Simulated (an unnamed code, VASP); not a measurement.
# Cross-check of TaSe2 between VASP and the unnamed code, part 2 of 2

Wanted: the spread between two codes on one cell, functional and k mesh. The cell is taken from a series of runs on this material, whose earlier steps may have relaxed, scaled, displaced or heated it; both programs get it as it stands.

VASP 6.6.1 and the unnamed code.

So far: The starting structure; the unnamed code: zone-centre phonons, PBEsol; VASP: zone-centre phonons, PBEsol.

## Step 3: VASP: zone-centre phonons, PBEsol (continued)

Level of this step: PBEsol; plane waves and PAW (Ta_pv, Se) (VASP).

From OUTCAR (step 3):

```text
ion  position               nearest neighbor table
   1  0.000  0.000  0.250-   3 2.58   5 2.58   3 2.58   5 2.58   3 2.58   5 2.58
   2  0.000  0.000  0.750-   4 2.58   6 2.58   4 2.58   6 2.58   4 2.58   6 2.58
   3  0.333  0.667  0.118-   1 2.58   1 2.58   1 2.58
   4  0.667  0.333  0.618-   2 2.58   2 2.58   2 2.58
   5  0.333  0.667  0.382-   1 2.58   1 2.58   1 2.58
   6  0.667  0.333  0.882-   2 2.58   2 2.58   2 2.58

  LATTYP: Found a hexagonal cell.
 ALAT       =     3.4166726927
 C/A-ratio  =     3.7021201145

 Subroutine GETGRP returns: Found 24 space group operations
 (whereof 12 operations were pure point group operations)

The static configuration has the point symmetry D_3d.
 The point group associated with its full space group is D_6h.

 Found     81 irreducible k-points:

   k-points           NKPTS =     81   k-points in BZ     NKDIM =     81   number of bands    NBANDS=     29

   dimension x,y,z NGX =    28 NGY =   28 NGZ =   96
   dimension x,y,z NGXF=    56 NGYF=   56 NGZF=  192

   ENCUT  =  500.0 eV  36.75 Ry    6.06 a.u.   6.23  6.23 23.06*2*pi/ulx,y,z

   NELECT =      46.0000    total number of electrons

 k-points in reciprocal lattice and weights: Automatic mesh
   0.00000000  0.00000000  0.00000000       0.001
   0.06666667  0.00000000  0.00000000       0.007
   0.13333333  0.00000000  0.00000000       0.007
   0.20000000  0.00000000  0.00000000       0.007
   0.26666667  0.00000000  0.00000000       0.007
   0.33333333  0.00000000  0.00000000       0.007
   0.40000000  0.00000000  0.00000000       0.007
   0.46666667  0.00000000  0.00000000       0.007
   0.06666667  0.06666667  0.00000000       0.007
[...]
-----------------------------------------------------------------------------------
    total drift:                                0.000000      0.000000      0.000000

 Eigenvectors and eigenvalues of the dynamical matrix
 ----------------------------------------------------

   1 f  =    8.043888 THz    50.541236 2PiTHz  268.315207 cm-1    33.266831 meV
             X         Y         Z           dx          dy          dz
      0.000000  0.000000  3.162233     0.000000   -0.000000    0.467630
      0.000000  0.000000  9.486700    -0.000000   -0.000000   -0.467630
     -0.000000  1.972617  1.491992    -0.000000    0.000000   -0.375048
      1.708336  0.986308  7.816458     0.000000    0.000000    0.375048
     -0.000000  1.972617  4.832475    -0.000000   -0.000000   -0.375048
      1.708336  0.986308 11.156941     0.000000    0.000000    0.375048

   2 f  =    7.323356 THz    46.014004 2PiTHz  244.280866 cm-1    30.286954 meV
             X         Y         Z           dx          dy          dz
      0.000000  0.000000  3.162233     0.000000    0.000000    0.482630
      0.000000  0.000000  9.486700     0.000000   -0.000000    0.482630
     -0.000000  1.972617  1.491992    -0.000000   -0.000000   -0.365423
      1.708336  0.986308  7.816458    -0.000000    0.000000   -0.365423
     -0.000000  1.972617  4.832475    -0.000000   -0.000000   -0.365423
      1.708336  0.986308 11.156941    -0.000000    0.000000   -0.365423

   3 f  =    7.030917 THz    44.176555 2PiTHz  234.526148 cm-1    29.077523 meV
             X         Y         Z           dx          dy          dz
      0.000000  0.000000  3.162233     0.000000    0.000000   -0.000000
      0.000000  0.000000  9.486700     0.000000    0.000000   -0.000000
     -0.000000  1.972617  1.491992    -0.000000   -0.000000   -0.500000
      1.708336  0.986308  7.816458    -0.000000   -0.000000   -0.500000
     -0.000000  1.972617  4.832475    -0.000000   -0.000000    0.500000
      1.708336  0.986308 11.156941     0.000000   -0.000000    0.500000

   4 f  =    6.911666 THz    43.427275 2PiTHz  230.548346 cm-1    28.584339 meV
             X         Y         Z           dx          dy          dz
      0.000000  0.000000  3.162233    -0.000000   -0.000000   -0.000000
      0.000000  0.000000  9.486700     0.000000    0.000000   -0.000000
     -0.000000  1.972617  1.491992     0.000000    0.000000    0.500000
      1.708336  0.986308  7.816458    -0.000000   -0.000000   -0.500000
     -0.000000  1.972617  4.832475     0.000000    0.000000   -0.500000
      1.708336  0.986308 11.156941    -0.000000   -0.000000    0.500000

   5 f  =    6.244676 THz    39.236456 2PiTHz  208.299966 cm-1    25.825893 meV
             X         Y         Z           dx          dy          dz
      0.000000  0.000000  3.162233    -0.323104   -0.358575    0.000000
      0.000000  0.000000  9.486700    -0.323104   -0.358575    0.000000
     -0.000000  1.972617  1.491992     0.244598    0.271451   -0.000000
      1.708336  0.986308  7.816458     0.244598    0.271451   -0.000000
     -0.000000  1.972617  4.832475     0.244598    0.271451    0.000000
      1.708336  0.986308 11.156941     0.244598    0.271451    0.000000

   6 f  =    6.244676 THz    39.236456 2PiTHz  208.299966 cm-1    25.825893 meV
             X         Y         Z           dx          dy          dz
      0.000000  0.000000  3.162233     0.358575   -0.323104   -0.000000
      0.000000  0.000000  9.486700     0.358575   -0.323104   -0.000000
     -0.000000  1.972617  1.491992    -0.271451    0.244598    0.000000
      1.708336  0.986308  7.816458    -0.271451    0.244598    0.000000
     -0.000000  1.972617  4.832475    -0.271451    0.244598   -0.000000
      1.708336  0.986308 11.156941    -0.271451    0.244598    0.000000

   7 f  =    6.172993 THz    38.786059 2PiTHz  205.908880 cm-1    25.529436 meV
             X         Y         Z           dx          dy          dz
      0.000000  0.000000  3.162233    -0.321010   -0.356248    0.000000
      0.000000  0.000000  9.486700     0.321010    0.356248    0.000000
     -0.000000  1.972617  1.491992     0.245975    0.272976   -0.000000
      1.708336  0.986308  7.816458    -0.245975   -0.272976    0.000000
     -0.000000  1.972617  4.832475     0.245975    0.272976    0.000000
      1.708336  0.986308 11.156941    -0.245975   -0.272976   -0.000000

   8 f  =    6.172993 THz    38.786059 2PiTHz  205.908880 cm-1    25.529436 meV
             X         Y         Z           dx          dy          dz
      0.000000  0.000000  3.162233     0.356248   -0.321010    0.000000
      0.000000  0.000000  9.486700    -0.356248    0.321010   -0.000000
     -0.000000  1.972617  1.491992    -0.272976    0.245975    0.000000
      1.708336  0.986308  7.816458     0.272976   -0.245975    0.000000
     -0.000000  1.972617  4.832475    -0.272976    0.245975   -0.000000
      1.708336  0.986308 11.156941     0.272976   -0.245975   -0.000000

   9 f  =    4.119730 THz    25.885028 2PiTHz  137.419406 cm-1    17.037827 meV
             X         Y         Z           dx          dy          dz
      0.000000  0.000000  3.162233    -0.000000   -0.000000    0.000000
      0.000000  0.000000  9.486700    -0.000000   -0.000000    0.000000
     -0.000000  1.972617  1.491992    -0.334702   -0.371449   -0.000000
      1.708336  0.986308  7.816458     0.334702    0.371449    0.000000
     -0.000000  1.972617  4.832475     0.334702    0.371449    0.000000
      1.708336  0.986308 11.156941    -0.334702   -0.371449   -0.000000

  10 f  =    4.119730 THz    25.885028 2PiTHz  137.419406 cm-1    17.037827 meV
             X         Y         Z           dx          dy          dz
      0.000000  0.000000  3.162233    -0.000000    0.000000    0.000000
      0.000000  0.000000  9.486700     0.000000    0.000000   -0.000000
     -0.000000  1.972617  1.491992    -0.371449    0.334702   -0.000000
      1.708336  0.986308  7.816458     0.371449   -0.334702   -0.000000
     -0.000000  1.972617  4.832475     0.371449   -0.334702    0.000000
      1.708336  0.986308 11.156941    -0.371449    0.334702   -0.000000

  11 f  =    4.068183 THz    25.561146 2PiTHz  135.699969 cm-1    16.824644 meV
             X         Y         Z           dx          dy          dz
      0.000000  0.000000  3.162233     0.000000    0.000000   -0.000000
      0.000000  0.000000  9.486700    -0.000000    0.000000    0.000000
     -0.000000  1.972617  1.491992     0.334702    0.371449    0.000000
      1.708336  0.986308  7.816458     0.334702    0.371449    0.000000
     -0.000000  1.972617  4.832475    -0.334702   -0.371449   -0.000000
      1.708336  0.986308 11.156941    -0.334702   -0.371449   -0.000000

  12 f  =    4.068183 THz    25.561146 2PiTHz  135.699969 cm-1    16.824644 meV
             X         Y         Z           dx          dy          dz
      0.000000  0.000000  3.162233    -0.000000    0.000000    0.000000
      0.000000  0.000000  9.486700    -0.000000   -0.000000    0.000000
     -0.000000  1.972617  1.491992    -0.371449    0.334702   -0.000000
      1.708336  0.986308  7.816458    -0.371449    0.334702   -0.000000
     -0.000000  1.972617  4.832475     0.371449   -0.334702    0.000000
      1.708336  0.986308 11.156941     0.371449   -0.334702    0.000000

  13 f  =    0.940138 THz     5.907058 2PiTHz   31.359612 cm-1     3.888095 meV
             X         Y         Z           dx          dy          dz
      0.000000  0.000000  3.162233    -0.000000   -0.000000   -0.530398
      0.000000  0.000000  9.486700    -0.000000   -0.000000    0.530398
     -0.000000  1.972617  1.491992    -0.000000   -0.000000   -0.330664
      1.708336  0.986308  7.816458    -0.000000   -0.000000    0.330664
     -0.000000  1.972617  4.832475    -0.000000   -0.000000   -0.330664
      1.708336  0.986308 11.156941    -0.000000   -0.000000    0.330664
    [... 43 further lines ...]
     -0.000000  1.972617  4.832475    -0.000000    0.000000    0.341271
      1.708336  0.986308 11.156941    -0.000000    0.000000    0.341271

 ELASTIC MODULI CONTR FROM IONIC RELAXATION (kBar)
 Direction    XX          YY          ZZ          XY          YZ          ZX
 --------------------------------------------------------------------------------
 XX        -320.7928   -220.1570   -722.1202     -0.0000     -0.0000     -0.0000
 YY        -220.1570   -320.7928   -722.1202     -0.0000      0.0000      0.0000
 ZZ        -722.1202   -722.1202  -1927.9332     -0.0000     -0.0000      0.0000
 XY          -0.0000     -0.0000     -0.0000    -50.3179     -0.0000      0.0000
 YZ           0.0000     -0.0000     -0.0000     -0.0000   -638.2272     -0.0000
 ZX          -0.0000      0.0000      0.0000      0.0000     -0.0000   -559.5105
 --------------------------------------------------------------------------------
```

## Step 4: Comparison

Known differences besides the potentials themselves: the data sets hold 90 valence electrons in the unnamed code (on its default PAW (the set named soft_2) files) and 46 in VASP; the cutoff is 420 eV in the unnamed code and 500 eV in VASP; the unnamed code makes its cores anew for this functional, VASP keeps those of its PBE data sets. Total energies have different zeros and are not compared.

Compared:

| quantity | unnamed code | VASP | difference |
| --- | --- | --- | --- |
| optical mode 1 to 2 (cm⁻¹) | 20.9 | 21.0 | -0.1 |
| optical mode 3 (cm⁻¹) | 31.8 | 31.4 | +0.5 |
| optical mode 4 to 5 (cm⁻¹) | 135.1 | 135.7 | -0.42 % |
| optical mode 6 to 7 (cm⁻¹) | 136.8 | 137.4 | -0.48 % |
| optical mode 8 to 9 (cm⁻¹) | 205.0 | 205.9 | -0.44 % |
| optical mode 10 to 11 (cm⁻¹) | 207.2 | 208.3 | -0.54 % |
| optical mode 12 (cm⁻¹) | 228.6 | 230.5 | -0.84 % |
| optical mode 13 (cm⁻¹) | 233.5 | 234.5 | -0.43 % |
| optical mode 14 (cm⁻¹) | 243.4 | 244.3 | -0.38 % |
| optical mode 15 (cm⁻¹) | 266.9 | 268.3 | -0.53 % |

Modes are paired by rising frequency, not by their patterns, so a pair may set unlike modes beside each other; they are those without the splitting of longitudinal modes.

## Step 5: Outcome

- r.m.s. difference of the optical zone-centre modes, each program's sorted by frequency (zone-centre phonons, PBEsol): 0.95 cm⁻¹
- difference in optical mode 12 (zone-centre phonons, PBEsol): -0.8 %

In words: The r.m.s. difference of the optical zone-centre modes, each program's sorted by frequency is 0.95 cm⁻¹ (zone-centre phonons, PBEsol). The data sets hold unlike numbers of valence electrons (90 in the unnamed code and 46 in VASP), so part of the differences may come from the potentials. Among the rows given in per cent, the largest difference of the zone-centre phonons, PBEsol pair is in optical mode 12, -0.8 %. How closely two codes agree says nothing of how well the functional describes the real material.

What the underlying runs cost (PBEsol, TaSe2, 6 atoms, k-mesh 15×15×4), on shared hosts:

| program | run | cutoff | supercell | hardware | wall time |
| --- | --- | --- | --- | --- | --- |
| VASP | DFPT phonons | 500 eV | – | 2 MPI ranks of Intel Xeon Platinum 8488C (Sapphire Rapids) | not given |
| unnamed code | finite-displacement phonons | 420 eV | 1×1×1 | 1 × NVIDIA GB200 (shared by up to 2 runs) with 16 threads of Arm Neoverse V2 | 8 s |

[Lines on the potential files, build, host, timing and source positions are cut from VASP's logs without a mark.]

[Logs are printed without paths, hosts, clocks, repeated set-up lines and the standing remarks that a program may print on its own settings, such as how far it seeks lower states.]

[Hosts, paths, dates, database ids (printed as entryN), source tags and the programs' standing remarks are cut or masked in the printed files.]

[VASP runs that did not converge can be left out without a line of their own.]
